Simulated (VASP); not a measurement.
# Cu2SeS with TPSS + D2: from relaxation to properties, part 2 of 4

Wanted: the relaxed cell of Cu2SeS and its properties. The cell is invented: it takes the structure of a Materials Project entry for CuS (space group 216 there), with some of its atoms replaced by other elements, volume scaled by an estimate. It may not be a known or stable phase. Left out of this account: at least 1 further run (core levels: core levels are not valid at this level).

VASP 6.6.1, plane waves and PAW; the level of theory is named at each step.

Still holding for the runs below: This run has no spin polarisation, although Cu can carry a moment. The k-mesh is coarse for a metal.

So far. Step 2 (Rough relaxation of the start cell): It ends with a largest force of 0.017 eV/Å and a pressure of -0.05 GPa. The relaxed cell has a = 3.681, c = 18.094 Å (conventional setting).

## 3. Full relaxation (TPSS + D2)

Level of this step: TPSS with D2, no spin polarisation; plane waves and PAW (Se, Cu, S); invented cell (VASP).

Properties are meant for the cell that this level of theory prefers, so cell and atoms are relaxed first (ISIF = 3) until forces and stress are small; EDIFFG sets the threshold.

INCAR

```
SYSTEM = Cu2SeS
PREC = Accurate
ENCUT = 400
EDIFF = 1E-06
NELM = 100
ISMEAR = -1
SIGMA = 0.05
LREAL = .FALSE.
ALGO = Normal
METAGGA = TPSS
IVDW = 10
LASPH = .TRUE.
NBANDS = 23
LORBIT = 11
LWAVE = .FALSE.
LCHARG = .FALSE.
KPAR = 2
IBRION = 2
NSW = 60
ISIF = 3
EDIFFG = -0.01
```

POSCAR

```
Cu2SeS
1.0
    1.8405270519      1.0626287558      6.0313240272
   -1.8405270519      1.0626287558      6.0313240272
    0.0000000000     -2.1252575116      6.0313240272
Se Cu S
1 2 1
Direct
    0.0022941103      0.0022941103      0.0022941103
    0.1322145326      0.1322145326      0.1322145326
    0.6179704146      0.6179704146      0.6179704146
    0.4975209425      0.4975209425      0.4975209425
```

KPOINTS

```
Automatic mesh
0
Gamma
7 7 7
0 0 0
```

Potentials, in the order of the species: Se, Cu and S (PBE family, release 64).

The run is started by

```bash
$ mpirun -np 2 vasp_std
```

Log:

```text
[banner, memory and clock lines left out]
running    2 mpi-ranks, on    1 nodes
 distrk:  each k-point on    1 cores,    2 groups
 distr:  one band on    1 cores,    1 groups

 POSCAR found type information on POSCAR SeCuS
 POSCAR found :  3 types and       4 ions
 [... a notice as in an earlier step ...]

 LDA part: xc-table for (None), standard interpolation
 POSCAR, INCAR and KPOINTS ok, starting setup
 FFT: planning ... GRIDC
 FFT: planning ... GRID_SOFT
 FFT: planning ... GRID
 WAVECAR not read
 entering main loop
       N       E                     dE             d eps       ncg     rms          rms(c)
DAV:   1     0.199090831649E+03    0.19909E+03   -0.13215E+04  2024   0.158E+03
DAV:   2    -0.256739297236E+02   -0.22476E+03   -0.21436E+03  2031   0.322E+02
DAV:   3    -0.452633776725E+02   -0.19589E+02   -0.18875E+02  2743   0.115E+02
DAV:   4    -0.460843496008E+02   -0.82097E+00   -0.81848E+00  2674   0.222E+01
DAV:   5    -0.461160258342E+02   -0.31676E-01   -0.31667E-01  2830   0.398E+00    0.167E+01
DAV:   6    -0.474966820060E+02   -0.13807E+01   -0.52068E+01  2668   0.185E+02    0.122E+01
DAV:   7    -0.441301257340E+02    0.33666E+01   -0.12604E+01  2605   0.115E+02    0.312E+00
DAV:   8    -0.442993583371E+02   -0.16923E+00   -0.19800E+00  3298   0.397E+01    0.334E+00
DAV:   9    -0.442122388051E+02    0.87120E-01   -0.42642E-01  3286   0.324E+01    0.158E+00
DAV:  10    -0.442010844308E+02    0.11154E-01   -0.11492E-01  3481   0.107E+01    0.539E-01
DAV:  11    -0.442023679972E+02   -0.12836E-02   -0.19534E-02  3246   0.260E+00    0.317E-01
DAV:  12    -0.442009369461E+02    0.14311E-02   -0.32861E-03  2960   0.665E-01    0.126E-01
DAV:  13    -0.442008163492E+02    0.12060E-03   -0.23507E-03  2662   0.352E-01    0.789E-02
DAV:  14    -0.442007986691E+02    0.17680E-04   -0.23853E-04  2851   0.248E-01    0.375E-02
DAV:  15    -0.442007923452E+02    0.63239E-05   -0.92398E-05  3148   0.137E-01    0.388E-03
DAV:  16    -0.442007954205E+02   -0.30754E-05   -0.47321E-06  2428   0.196E-02    0.287E-03
DAV:  17    -0.442007962530E+02   -0.83248E-06   -0.58929E-07  1817   0.143E-02
   1 F= -.45810415E+02 E0= -.45798772E+02  d E =-.458104E+02
 curvature:   0.00 expect dE= 0.000E+00 dE for cont linesearch  0.000E+00
 trial: gam= 0.00000 g(F)=  0.252E-03 g(S)=  0.184E-03 ort = 0.000E+00 (trialstep = 0.100E+01)
 search vector abs. value=  0.437E-03
 bond charge predicted
       N       E                     dE             d eps       ncg     rms          rms(c)
DAV:   1    -0.442094276612E+02   -0.86322E-02   -0.87723E-02  3057   0.505E+00    0.446E-01
DAV:   2    -0.442088146817E+02    0.61298E-03   -0.27857E-02  2353   0.531E+00    0.284E-01
DAV:   3    -0.442070585946E+02    0.17561E-02   -0.78482E-03  2525   0.366E+00    0.166E-01
DAV:   4    -0.442068932961E+02    0.16530E-03   -0.20747E-03  2840   0.219E+00    0.981E-02
DAV:   5    -0.442067848279E+02    0.10847E-03   -0.42461E-04  3183   0.683E-01    0.403E-02
DAV:   6    -0.442067694498E+02    0.15378E-04   -0.43893E-05  3177   0.197E-01    0.122E-02
DAV:   7    -0.442067635280E+02    0.59219E-05   -0.14501E-05  3083   0.390E-02    0.646E-03
DAV:   8    -0.442067632464E+02    0.28159E-06   -0.55728E-07  1383   0.252E-02
   2 F= -.45810616E+02 E0= -.45798968E+02  d E =-.201680E-03
[... from here on, the cycles between the ionic steps are left out ...]
   3 F= -.45810618E+02 E0= -.45798968E+02  d E =-.203297E-03
   4 F= -.45810780E+02 E0= -.45799163E+02  d E =-.161670E-03
   5 F= -.45811124E+02 E0= -.45799585E+02  d E =-.506547E-03
   6 F= -.45811149E+02 E0= -.45799697E+02  d E =-.530856E-03
   7 F= -.45811247E+02 E0= -.45799766E+02  d E =-.628770E-03
   8 F= -.45811531E+02 E0= -.45800054E+02  d E =-.284552E-03
   9 F= -.45811638E+02 E0= -.45800158E+02  d E =-.391713E-03
  10 F= -.45811704E+02 E0= -.45800191E+02  d E =-.653695E-04
  11 F= -.45811711E+02 E0= -.45800188E+02  d E =-.730780E-04
  12 F= -.45811765E+02 E0= -.45800246E+02  d E =-.532679E-04
  13 F= -.45811823E+02 E0= -.45800315E+02  d E =-.111844E-03
 curvature:  -2.57 expect dE=-0.868E-04 dE for cont linesearch -0.848E-07
 trial: gam= 0.04826 g(F)=  0.244E-04 g(S)=  0.932E-05 ort = 0.359E-05 (trialstep = 0.760E+00)
 search vector abs. value=  0.350E-04
 bond charge predicted
       N       E                     dE             d eps       ncg     rms          rms(c)
DAV:   1    -0.442039649098E+02   -0.28804E-03   -0.31473E-03  2372   0.436E-01    0.320E-02
DAV:   2    -0.442039707506E+02   -0.58407E-05   -0.16034E-04  3280   0.266E-01    0.171E-02
DAV:   3    -0.442039644806E+02    0.62700E-05   -0.27086E-05  2718   0.218E-01    0.127E-02
DAV:   4    -0.442039635801E+02    0.90048E-06   -0.10476E-05  2671   0.172E-01    0.103E-02
DAV:   5    -0.442039624081E+02    0.11719E-05   -0.45678E-06  1847   0.108E-01    0.311E-03
DAV:   6    -0.442039619011E+02    0.50704E-06   -0.80986E-07  1152   0.241E-02
  14 F= -.45811837E+02 E0= -.45800343E+02  d E =-.136973E-04
 trial-energy change:   -0.000014  1 .order   -0.000015   -0.000026   -0.000004
 step:   0.8862(harm=  0.8862)  dis= 0.00070  next Energy=   -45.811838 (dE=-0.150E-04)
 reached required accuracy - stopping structural energy minimisation
```

The job ended after 21 min (2 MPI ranks of Intel Xeon 6975P-C (Granite Rapids), shared host; peak memory 0.57 GiB).

From OUTCAR (step 3):

```text
  LATTYP: Found a trigonal (rhomboedric) cell.
 ALAT       =     6.3948095533
 COS(alpha) =     0.8343241621

The static configuration has the point symmetry C_3v.

 Found     44 irreducible k-points:

   k-points           NKPTS =     44   k-points in BZ     NKDIM =     44   number of bands    NBANDS=     23

   dimension x,y,z NGX =    42 NGY =   42 NGZ =   42
   dimension x,y,z NGXF=    84 NGYF=   84 NGZF=   84

   ENCUT  =  400.0 eV  29.40 Ry    5.42 a.u.  10.43 10.43 10.43*2*pi/ulx,y,z

   NELECT =      34.0000    total number of electrons

 E-fermi :   4.5603

 k-point     1 :       0.0000    0.0000    0.0000
  band No.  band energies     occupation
    ...
      9       1.7229      2.00000
     10       1.7229      2.00000
     11       1.8735      2.00000
     12       1.8735      2.00000
     13       1.9535      2.00000
     14       4.7377      0.05595
     15       4.7377      0.05595
     16       5.7766      0.00000
     17       5.9522      0.00000
     18       5.9522      0.00000
    ...

 k-point     2 :       0.1429    0.0000    0.0000
  band No.  band energies     occupation
    ...
     11       1.8112      2.00000
     12       1.8578      2.00000
     13       2.0288      2.00000
     14       3.8620      2.00000
     15       4.4984      1.55029
     16       4.8772      0.00353
     17       5.5293      0.00000
     18       5.5308      0.00000
     19       8.9936      0.00000
     20      10.2245      0.00000
    ...

  Number of pair interactions contributing to vdW energy:   73784

  Edisp (eV):   -1.60788

  Total      -0.00576    -0.00576    -0.00245     0.00000     0.00000     0.00000
  in kB      -0.13025    -0.13025    -0.05539     0.00000     0.00000     0.00000
  external pressure =       -0.11 kB  Pullay stress =        0.00 kB

  energy-cutoff  :      400.00
  volume of cell :       70.83
      direct lattice vectors                 reciprocal lattice vectors
     1.831526189  1.057432106  6.095143161     0.272996369  0.157614532  0.054688352
    -1.831526189  1.057432106  6.095143161    -0.272996369  0.157614532  0.054688352
    -0.000000000 -2.114864212  6.095143161     0.000000000 -0.315229064  0.054688352

 POSITION                                       TOTAL-FORCE (eV/Angst)
 -----------------------------------------------------------------------------------
     -0.00000      0.00000      0.05508        -0.000000     -0.000000      0.005398
     -0.00000      0.00000      2.40122         0.000000      0.000000     -0.001507
     -0.00000      0.00000     11.28781         0.000000      0.000000     -0.002782
     -0.00000      0.00000      9.11267         0.000000      0.000000     -0.001109
 -----------------------------------------------------------------------------------
    total drift:                                0.000000     -0.000005      0.003937

  FREE ENERGIE OF THE ION-ELECTRON SYSTEM (eV)
  ---------------------------------------------------
  free  energy   TOTEN  =       -45.8118369971 eV

  energy  without entropy=      -45.7888496049  energy(sigma->0) =      -45.80034330

 total charge
# of ion       s       p       d       tot
------------------------------------------
    1        1.449   2.356   0.065   3.870
    2        0.427   0.470   9.168  10.065
    3        0.438   0.458   9.167  10.063
    4        1.320   2.399   0.000   3.718
--------------------------------------------------
tot          3.634   5.682  18.400  27.716

[... 2 parts as in an earlier step ...]

[... 7 further parts left out ...]
```

Step by step:

```tsv
step	energy less that of the first step (eV)	largest force (eV/Å)	pressure (GPa)	volume (Å³)
1	0.0000	0.0454	0.15	70.78
2	-0.0002	0.0193	-0.12	70.94
3	-0.0002	0.0164	-0.21	70.97
4	-0.0004	0.0093	-0.16	70.96
5	-0.0007	0.0250	-0.23	70.94
6	-0.0007	0.0917	-0.06	70.89
7	-0.0008	0.0634	-0.16	70.91
8	-0.0011	0.0306	0.03	70.80
9	-0.0012	0.0257	0.13	70.76
10	-0.0013	0.0281	0.01	70.82
11	-0.0013	0.0293	-0.09	70.84
12	-0.0014	0.0230	-0.03	70.83
13	-0.0014	0.0166	0.01	70.82
14	-0.0014	0.0054	-0.01	70.83
```

```tsv
conventional cell, symmetrised	before	after	change
a (Å)	3.681	3.663	-0.5 %
b (Å)	3.681	3.663	-0.5 %
c (Å)	18.094	18.285	+1.1 %
volume (Å³/atom)	17.69	17.71	+0.1 %
```

The atoms that moved most (Å, as changes of fractional coordinates times the final cell):

```tsv
atom	dx	dy	dz	length
Cu2	0.000	0.000	-0.016	0.016
S4	0.000	0.000	0.015	0.015
Se1	0.000	0.000	0.013	0.013
Cu3	0.000	0.000	-0.012	0.012
```

The relaxed structure:

```
Se Cu S
1.0
     1.83153    1.05743    6.09514
    -1.83153    1.05743    6.09514
     0.00000   -2.11486    6.09514
Se Cu S
1 2 1
Direct
  0.00301 0.00301 0.00301
  0.13132 0.13132 0.13132
  0.61731 0.61731 0.61731
  0.49836 0.49836 0.49836
```

Numbers from this step:

```yaml
irreducible_k_points: 44
free_energy_toten: -45.81 eV
energy_at_zero_smearing: -45.80 eV
fermi_energy: 4.560 eV
pressure: -0.01053 GPa
scf_cycles_over_all_ionic_steps: 107
```

It ends with a largest force of 0.005 eV/Å and a pressure of -0.01 GPa.

(Continued in part 3 of 4.)

[Lines on the potential files, build, host, timing and source positions are cut from VASP's logs without a mark.]

[Logs are printed without paths, hosts, clocks, repeated set-up lines and the standing remarks that a program may print on its own settings, such as how far it seeks lower states.]

[Hosts, paths, dates, database ids (printed as entryN), source tags and the programs' standing remarks are cut or masked in the printed files.]

[A measured line is paired with the nearest computed mode of its activity, which favours agreement.]

[In band tables of VASP the shares of atoms and orbitals are scaled to a sum of 1 inside the atoms' spheres.]
